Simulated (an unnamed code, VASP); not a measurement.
# Cross-check of Sn4Pd between VASP and the unnamed code

Wanted: the spread between two codes on one cell, functional and k mesh. The cell is taken from a series of VASP runs on this material, whose earlier steps may have relaxed, scaled or displaced it; both programs get it as it stands.

Method: plane waves, with VASP 6.6.1 beside it; single point at PBE with D3(BJ) and band structure at PBE with D3(BJ), spin-orbit coupling, in the unnamed code.

## 1. The starting structure

Symmetry: Ccce, No. 68, orthorhombic system. Conventional cell: a = 6.476 Å, b = 11.572 Å, c = 6.335 Å, α = 90.00°, β = 90.00°, γ = 90.00°. Sn has 2 Pd at 2.79 to 2.81 Å and 2 Sn at 3.01 to 3.08 Å nearest. Nearest to Pd lie 8 Sn at 2.79 to 2.81 Å. Farther neighbours are not listed.

Coordinates:

```xyz
10
Lattice="3.2378 -5.7858 0.0000 3.2378 5.7858 0.0000 0.0000 0.0000 6.3351" Properties=species:S:1:pos:R:3 pbc="T T T"
Sn    1.1001    1.4824    5.2597
Sn    5.3755    1.4824    1.0755
Sn    4.3379    1.4824    4.2430
Sn    2.1377    1.4824    2.0921
Sn    2.1377   -1.4824    4.2430
Sn    4.3379   -1.4824    2.0921
Sn    5.3755   -1.4824    5.2597
Sn    1.1001   -1.4824    1.0755
Pd    3.2378    0.0000    0.0000
Pd    0.0000    0.0000    3.1676
```

## 2. VASP: single point, PBE with D3(BJ)

With cell and atoms fixed, the geometry can't cause a difference; cores, projectors, grids and the points listed under the comparison can.

Lines of VASP's logs that name or quote its potential files are left out.

Input file INCAR:

```
SYSTEM = Sn4Pd
PREC = Accurate
ENCUT = 400
EDIFF = 1E-06
NELM = 100
ISMEAR = -5
SIGMA = 0.2
LREAL = .FALSE.
ALGO = Normal
GGA = PE
IVDW = 12
NBANDS = 95
LASPH = .TRUE.
LORBIT = 11
LWAVE = .FALSE.
LCHARG = .FALSE.
KPAR = 8
NEDOS = 2001
```

Input file POSCAR:

```
Sn4Pd
1.0
    3.2378176200     -5.7858498800      0.0000000000
    3.2378176200      5.7858498800      0.0000000000
    0.0000000000      0.0000000000      6.3351411800
Sn Pd
8 2
Direct
    0.0417792750      0.2979906100      0.8302381140
    0.7020093900      0.9582207250      0.1697618860
    0.5417792750      0.7979906100      0.6697618860
    0.2020093900      0.4582207250      0.3302381140
    0.4582207250      0.2020093900      0.6697618860
    0.7979906100      0.5417792750      0.3302381140
    0.9582207250      0.7020093900      0.8302381140
    0.2979906100      0.0417792750      0.1697618860
    0.5000000000      0.5000000000      0.0000000000
    0.0000000000      0.0000000000      0.5000000000
```

Input file KPOINTS:

```
Automatic mesh
0
Gamma
5 5 5
0 0 0
```

The projector-augmented-wave data sets are Sn_d and Pd (PBE family, release 64).

Launch:

```bash
$ mpirun -np 8 vasp_std
```

Numbers of over 12 decimals in the logs are rounded to 6 here.

The log of the run:

```text
[banner, memory and clock lines left out]
running    8 mpi-ranks, on    1 nodes
 distrk:  each k-point on    1 cores,    8 groups
 distr:  one band on    1 cores,    1 groups

 POSCAR found type information on POSCAR SnPd
 POSCAR found :  2 types and      10 ions
|                                                                             |
|           W    W    AA    RRRRR   N    N  II  N    N   GGGG   !!!           |
|           W    W   A  A   R    R  NN   N  II  NN   N  G    G  !!!           |
|           W    W  A    A  R    R  N N  N  II  N N  N  G       !!!           |
|           W WW W  AAAAAA  RRRRR   N  N N  II  N  N N  G  GGG   !            |
|           WW  WW  A    A  R   R   N   NN  II  N   NN  G    G                |
|           W    W  A    A  R    R  N    N  II  N    N   GGGG   !!!           |
|                                                                             |
|     For optimal performance we recommend to set                             |
|       NCORE = 2 up to number-of-cores-per-socket                            |
|     NCORE specifies how many cores store one orbital (NPAR=cpu/NCORE).      |
|     This setting can greatly improve the performance of VASP for DFT.       |
|     The default, NCORE=1 might be grossly inefficient on modern             |
|     multi-core architectures or massively parallel machines. Do your        |
|     Unfortunately you need to use the default for GW and RPA                |
|     calculations (for HF NCORE is supported but not extensively tested      |
|     yet).                                                                   |
|                                                                             |

 LDA part: xc-table for (Slater+PW92), standard interpolation
 POSCAR, INCAR and KPOINTS ok, starting setup
 FFT: planning ... GRIDC
 FFT: planning ... GRID_SOFT
 FFT: planning ... GRID
 WAVECAR not read
 entering main loop
       N       E                     dE             d eps       ncg     rms          rms(c)
DAV:   1     0.153309111419E+04    0.15331E+04   -0.48700E+04  5638   0.192E+03
DAV:   2     0.246849625853E+03   -0.12862E+04   -0.12201E+04  5130   0.589E+02
DAV:   3    -0.244480769644E+02   -0.27130E+03   -0.26043E+03  5409   0.203E+02
DAV:   4    -0.434000820114E+02   -0.18952E+02   -0.18700E+02  5980   0.598E+01
DAV:   5    -0.439356038535E+02   -0.53552E+00   -0.53507E+00  5933   0.106E+01    0.907E+00
DAV:   6    -0.435535797025E+02    0.38202E+00   -0.14986E+00  6508   0.567E+00    0.454E+00
DAV:   7    -0.434195660068E+02    0.13401E+00   -0.34909E-01  5813   0.380E+00    0.300E+00
DAV:   8    -0.433561200715E+02    0.63446E-01   -0.18935E-01  5678   0.193E+00    0.401E-01
DAV:   9    -0.433556584061E+02    0.46167E-03   -0.20383E-02  6757   0.769E-01    0.221E-01
DAV:  10    -0.433553565819E+02    0.30182E-03   -0.22501E-03  6613   0.208E-01    0.555E-02
DAV:  11    -0.433553944177E+02   -0.37836E-04   -0.18356E-04  5868   0.626E-02    0.320E-02
DAV:  12    -0.433553813664E+02    0.13051E-04   -0.38806E-05  5502   0.270E-02    0.759E-03
DAV:  13    -0.433553796148E+02    0.17517E-05   -0.55454E-06  4924   0.136E-02    0.361E-03
DAV:  14    -0.433553768881E+02    0.27267E-05   -0.58196E-07  3129   0.314E-03    0.128E-03
DAV:  15    -0.433553779864E+02   -0.10983E-05   -0.13383E-07  3076   0.195E-03    0.430E-04
DAV:  16    -0.433553783005E+02   -0.31410E-06   -0.55365E-08  3069   0.127E-03
   1 F= -.47725067E+02 E0= -.47725067E+02  d E =0.000000E+00
|                                                                             |
|           W    W    AA    RRRRR   N    N  II  N    N   GGGG   !!!           |
|           W    W   A  A   R    R  NN   N  II  NN   N  G    G  !!!           |
|           W    W  A    A  R    R  N N  N  II  N N  N  G       !!!           |
|           W WW W  AAAAAA  RRRRR   N  N N  II  N  N N  G  GGG   !            |
|           WW  WW  A    A  R   R   N   NN  II  N   NN  G    G                |
|           W    W  A    A  R    R  N    N  II  N    N   GGGG   !!!           |
|                                                                             |
|     Tetrahedron method does not include variations of the Fermi             |
|     occupations, so forces and stress will be inaccurate. We suggest        |
|     using a different smearing scheme ISMEAR = 1 or 2 for metals in         |
|     relaxations.                                                            |
|                                                                             |
```

OUTCAR, selected parts (step 2):

```text
ion  position               nearest neighbor table
   1  0.042  0.298  0.830-  10 2.79   9 2.81   7 3.01   2 3.08   5 3.30   4 3.33   4 3.33   3 3.39
                             3 3.39   8 3.66   7 3.69   5 3.72
   2  0.702  0.958  0.170-  10 2.79   9 2.81   8 3.01   1 3.08   6 3.30   3 3.33   3 3.33   4 3.39
                             4 3.39   7 3.66   8 3.69   6 3.72
   3  0.542  0.798  0.670-   9 2.79  10 2.81   5 3.01   4 3.08   7 3.30   2 3.33   2 3.33   1 3.39
                             1 3.39   6 3.66   5 3.69   7 3.72
   4  0.202  0.458  0.330-   9 2.79  10 2.81   6 3.01   3 3.08   8 3.30   1 3.33   1 3.33   2 3.39
                             2 3.39   5 3.66   6 3.69   8 3.72
   5  0.458  0.202  0.670-   9 2.79  10 2.81   3 3.01   6 3.08   1 3.30   8 3.33   8 3.33   7 3.39
                             7 3.39   4 3.66   3 3.69   1 3.72
   6  0.798  0.542  0.330-   9 2.79  10 2.81   4 3.01   5 3.08   2 3.30   7 3.33   7 3.33   8 3.39
                             8 3.39   3 3.66   4 3.69   2 3.72
   7  0.958  0.702  0.830-  10 2.79   9 2.81   1 3.01   8 3.08   3 3.30   6 3.33   6 3.33   5 3.39
                             5 3.39   2 3.66   1 3.69   3 3.72
   8  0.298  0.042  0.170-  10 2.79   9 2.81   2 3.01   7 3.08   4 3.30   5 3.33   5 3.33   6 3.39
                             6 3.39   1 3.66   2 3.69   4 3.72
   9  0.500  0.500  0.000-   3 2.79   4 2.79   5 2.79   6 2.79   1 2.81   2 2.81   7 2.81   8 2.81

  LATTYP: Found a base centered orthorhombic cell.
 ALAT       =     6.4756352400
 B/A-ratio  =     1.7869597856
 C/A-ratio  =     0.9783042042

 Subroutine GETGRP returns: Found  8 space group operations
 (whereof  4 operations were pure point group operations)

The static configuration has the point symmetry D_2 .
 The point group associated with its full space group is D_2h.

 Found     27 irreducible k-points:

   k-points           NKPTS =     27   k-points in BZ     NKDIM =     27   number of bands    NBANDS=     95

   dimension x,y,z NGX =    48 NGY =   48 NGZ =   42
   dimension x,y,z NGXF=    96 NGYF=   96 NGZF=   84

   ENCUT  =  400.0 eV  29.40 Ry    5.42 a.u.  10.81 10.81 10.33*2*pi/ulx,y,z

   NELECT =     132.0000    total number of electrons

 k-points in reciprocal lattice and weights: Automatic mesh
   0.00000000  0.00000000  0.00000000       0.008
   0.20000000  0.00000000  0.00000000       0.032
   0.40000000 -0.00000000  0.00000000       0.032
   0.20000000  0.20000000  0.00000000       0.016
   0.40000000  0.20000000  0.00000000       0.032
  -0.40000000  0.20000000  0.00000000       0.032
  -0.20000000  0.20000000  0.00000000       0.016
   0.40000000  0.40000000  0.00000000       0.016
  -0.40000000  0.40000000  0.00000000       0.016
[...]
0.40000000  0.40000000  0.40000000       0.032
  -0.40000000  0.40000000  0.40000000       0.032

 average (electrostatic) potential at core
       1 -98.2730       2 -98.2730       3 -98.2730       4 -98.2730       5 -98.2730
       6 -98.2730       7 -98.2730       8 -98.2730       9 -72.4792      10 -72.4792

 E-fermi :   8.7695

 k-point     1 :       0.0000    0.0000    0.0000
  band No.  band energies     occupation
    ...
     63       6.7635      2.00000
     64       6.9703      2.00000
     65       7.9441      2.00000
     66       8.3657      2.00315
     67       8.5838      1.94561
     68       8.6778      0.11771
     69       8.7565      0.00036
     70       9.0969      0.00000
     71       9.7916      0.00000
     72      12.0403      0.00000
    ...

 k-point     2 :       0.2000    0.0000    0.0000
  band No.  band energies     occupation
    ...
     63       6.7732      2.00000
     64       7.2839      2.00000
     65       7.4981      2.00000
     66       8.3970      2.00101
     67       8.7467      1.04202
     68       9.2621     -0.00943
     69       9.5169     -0.00000
     70       9.9580      0.00000
     71      10.6169      0.00000
     72      10.7785      0.00000
    ...

 k-point     3 :       0.4000   -0.0000    0.0000
  band No.  band energies     occupation
    ...
     62       6.6720      2.00000
     63       6.8768      2.00000
     64       7.2013      2.00000
     65       7.8933      2.00000
     66       8.4922      1.99579
     67       8.9830     -0.02954
     68       9.5441      0.00000
     69      10.3416      0.00000
     70      10.6312      0.00000
     71      11.0421      0.00000
    ...

 Edisp (eV)   -4.36969

  Total      -0.44812    -0.08808     0.15460     0.00000     0.00000     0.00000
  in kB      -3.02479    -0.59456     1.04355     0.00000     0.00000     0.00000
  external pressure =       -0.86 kB  Pullay stress =        0.00 kB

  energy-cutoff  :      400.00
  volume of cell :      237.36
      direct lattice vectors                 reciprocal lattice vectors
     3.237817620 -5.785849880  0.000000000     0.154425004 -0.086417728  0.000000000
     3.237817620  5.785849880  0.000000000     0.154425004  0.086417728  0.000000000
     0.000000000  0.000000000  6.335141180     0.000000000  0.000000000  0.157849679

 POSITION                                       TOTAL-FORCE (eV/Angst)
 -----------------------------------------------------------------------------------
      1.10011      1.48240      5.25968        -0.003305     -0.038183      0.013465
      5.37552      1.48240      1.07547         0.003305     -0.038183     -0.013465
      4.33793      1.48240      4.24304        -0.003305     -0.038183     -0.013465
      2.13770      1.48240      2.09211         0.003305     -0.038183      0.013465
      2.13770     -1.48240      4.24304         0.003305      0.038183     -0.013465
      4.33793     -1.48240      2.09211        -0.003305      0.038183      0.013465
      5.37552     -1.48240      5.25968         0.003305      0.038183      0.013465
      1.10011     -1.48240      1.07547        -0.003305      0.038183     -0.013465
      3.23782      0.00000      0.00000         0.000000     -0.000000      0.000000
      0.00000      0.00000      3.16757         0.000000     -0.000000      0.000000
 -----------------------------------------------------------------------------------
    total drift:                                0.000000      0.000000      0.000000

  FREE ENERGIE OF THE ION-ELECTRON SYSTEM (eV)
  ---------------------------------------------------
  free  energy   TOTEN  =       -47.7250667999 eV

  energy  without entropy=      -47.7250667999  energy(sigma->0) =      -47.72506680

 total charge
# of ion       s       p       d       tot
------------------------------------------
    1        1.233   1.003   9.992  12.227
    2        1.233   1.003   9.992  12.227
    3        1.233   1.003   9.992  12.227
    4        1.233   1.003   9.992  12.227
    5        1.233   1.003   9.992  12.227
    6        1.233   1.003   9.992  12.227
    7        1.233   1.003   9.992  12.227
    8        1.233   1.003   9.992  12.227
    9        0.486   0.531   8.556   9.573
   10        0.486   0.531   8.556   9.573
--------------------------------------------------
tot         10.833   9.084  97.046 116.963

[... 3 further parts left out ...]
```

Dispersion corrections of this kind ignore metallic screening and tend to overbind metals. With tetrahedra the forces and stress of a metal are not exact derivatives of the energy.

(Part 1 of 3 ends here.)

[Lines on the potential files, build, host, timing and source positions are cut from VASP's logs without a mark.]

[Logs are printed without paths, hosts, clocks, repeated set-up lines and the standing remarks that a program may print on its own settings, such as how far it seeks lower states.]

[Hosts, paths, dates, database ids (printed as entryN), source tags and the programs' standing remarks are cut or masked in the printed files.]
